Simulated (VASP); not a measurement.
Here is a VASP 6.6.1 calculation.

INCAR

```
SYSTEM = MoRu
  ALGO = Fast
  EDIFF = 1E-6
  ENCUT = 520
  GGA = PE
  ISIF = 2
  ISMEAR = 0
  LASPH = .True.
  LCHARG = .False.
  LREAL = .False.
  LWAVE = .False.
  NBANDS = 21
  NELM = 100
  PREC = Accurate
  SIGMA = 0.1
```

Contents of KPOINTS:

```
k-points
0
Gamma
  16 16 10
  0 0 0
```

POSCAR

```
MoRu
1.0
    1.5253807065     -2.2745073156      0.0000000000
    1.5253807065      2.2745073156      0.0000000000
    0.0000000000      0.0000000000      4.1128018052
Ru Mo
1 1
Direct
    0.5000000000      0.5000000000      0.5000000000
    0.0000000000      0.0000000000      0.0000000000
```

Potentials or basis: VASP PAW PBE potentials, release 64 (Ru_pv, Mo_sv).

The run is started by

```bash
$ cat potpaw_PBE.64/Ru_pv/POTCAR potpaw_PBE.64/Mo_sv/POTCAR > POTCAR
$ mpirun -np 1 vasp_std > vasp.out
```

Q: Predict the band gap on the k mesh.

A: None (metal or under the smearing width).

Q: What does it give for the pressure?

A: 16.1 GPa.

Stress tensor (GPa, compression positive):
```
19.78  0.00  0.00
 0.00  0.35  0.00
 0.00  0.00 28.27
```

Caveat: so large a pressure means that the cell lies far from this level's equilibrium, or that cutoff or potentials fall short.

Time and hardware: the PBE single point behind this (2 atoms in its input) needed 96 s of wall time on one MPI rank of Intel Xeon Platinum 8559C (Emerald Rapids). The host was shared with other jobs, which can slow a run.
